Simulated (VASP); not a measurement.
Runs of VASP 6.6.1 on Mg3Ti. It takes space group Pmm2 (No. 25, orthorhombic). Conventional cell: a = 3.067 Å, b = 5.050 Å, c = 5.475 Å, α = 90.00°, β = 90.00°, γ = 90.00°. Around Ti (site symmetry mm2) lie 2 Ti at 3.07 Å and 10 Mg at 3.07 to 3.15 Å. Mg (site symmetry mm2) is surrounded by 10 Mg at 3.03 to 3.25 Å and 2 Ti at 3.08 Å. Mg (site symmetry mm2) is surrounded by 8 Mg at 3.03 to 3.25 Å and 4 Ti at 3.07 Å. Mg (site symmetry mm2) has 8 Mg at 3.07 to 3.14 Å and 4 Ti at 3.12 to 3.15 Å as nearest neighbours. The cell comes from a database or a generator and needn't be the stable form of this composition.

```tsv
task	level	potentials or basis	cell	k mesh	cutoff (eV)	smearing	wannier functions beyond the filled bands	centre of the SCDM window over the Fermi level (eV)	width of the SCDM window (eV)	other keys	gap on the mesh (eV)	pressure (GPa)	largest force (eV/Å)
single point	PBE	VASP PAW PBE potentials, release 64 (Ti_sv, Mg)	atoms moved at random, drawn with an rms of 0.05 Å	9 × 5 × 5	520	fermi-dirac 0.05 eV	-	-	-	-	none	-0.5	0.19
single point	PBE	VASP PAW PBE potentials, release 64 (Ti_sv, Mg)	as given	9 × 5 × 5	520	fermi-dirac 0.05 eV	-	-	-	-	none	-0.5	0.04
band structure	revTPSS+D3	VASP PAW PBE potentials, release 64 (Ti_pv, Mg_pv)	as given	9 × 5 × 5	520	tetrahedron, uncorrected 0.1 eV	-	-	-	ISMEAR = -4; SIGMA = 0.1	-	(a)	0.07
single point	RPBE	VASP PAW PBE potentials, release 64 (Ti_sv, Mg)	as given	9 × 5 × 5	520	gaussian 0.02 eV	-	-	-	-	none	1.1	0.07
```

Alike in all rows: no spin polarisation.

Question: Fill in the values left out.

Answer: (a) -4.3.

Caveats: the PAW data sets were made with another functional, which shifts forces and pressure a little (some runs); pairwise dispersion overbinds metals, which lowers pressure and volume (some runs).

A gap of «none» marks a metal or a gap under the smearing width.

The runs don't all hold the same shells in valence.

Wall-clock times with 4 atoms in the input: RPBE single point, 53 s on one MPI rank of Intel Xeon 6975P-C (Granite Rapids); PBE single point (2 runs), 44 s to 1.8 min each on one MPI rank of Intel Xeon Platinum 8488C (Sapphire Rapids); revTPSS+D3 band structure, 9 min on one MPI rank of Intel Xeon 6975P-C (Granite Rapids). Launch command of the longest: `mpirun -np 1 vasp_std > vasp.out`. The times give a sense of scale, and aren't a controlled comparison. The hosts were shared with other jobs.
